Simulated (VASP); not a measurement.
CaSe (rock salt): the band gap from VASP (plane waves, PAW) at several levels of theory. Gaps are without spin-orbit coupling. Each level names its cell: its own relaxed one, PBE's, or the starting one. A gap is the smallest over the k-mesh and a band path; hybrids may have named points in place of the path, and GW has the mesh alone. SCAN and r2SCAN also have the mesh alone (9×9×9, Γ-centred), which misses the X point, where LDA and PBE put the conduction band minimum, so their gaps can be slightly too large. The mesh is coarse and the basis finite, so the quasiparticle values are not converged.

| level | band gap (eV) | error against measurement (eV) |
|---|---|---|
| LDA (own cell) | 1.71 | -2.14 |
| PBE (own cell) | 2.08 | -1.77 |
| PBEsol (own cell) | 1.88 | -1.97 |
| PBE-D3(BJ) (own cell) | 1.98 | -1.87 |
| SCAN (own cell) | 2.52 | -1.33 |
| r2SCAN (own cell) | 2.53 | -1.32 |
| G0W0@PBE (starting cell) | 3.70 | -0.15 |
| evGW0@PBE (starting cell) | 4.07 | +0.22 |

Measured: 3.85 eV (as given by Abedi et al., (2022), arXiv:2211.14644).

The cell of the LDA (own cell) run:

```yaml
crystal:
  lattice:
    - [0.00000, 2.90045, 2.90045]
    - [2.90045, 0.00000, 2.90045]
    - [2.90045, 2.90045, 0.00000]
  atoms:
    - { symbol: Ca, position: [0.00000, 0.00000, 0.00000] }
    - { symbol: Se, position: [0.50000, 0.50000, 0.50000] }
```

Only levels that ran to the end are used. Left out are those held back, those with too coarse a band path, GW runs whose mesh misses a band edge, hybrids' fits of cells that aren't cubic and levels without matching references; a question may draw on a part of the rest.

The compound is CaSe in the rock salt structure.
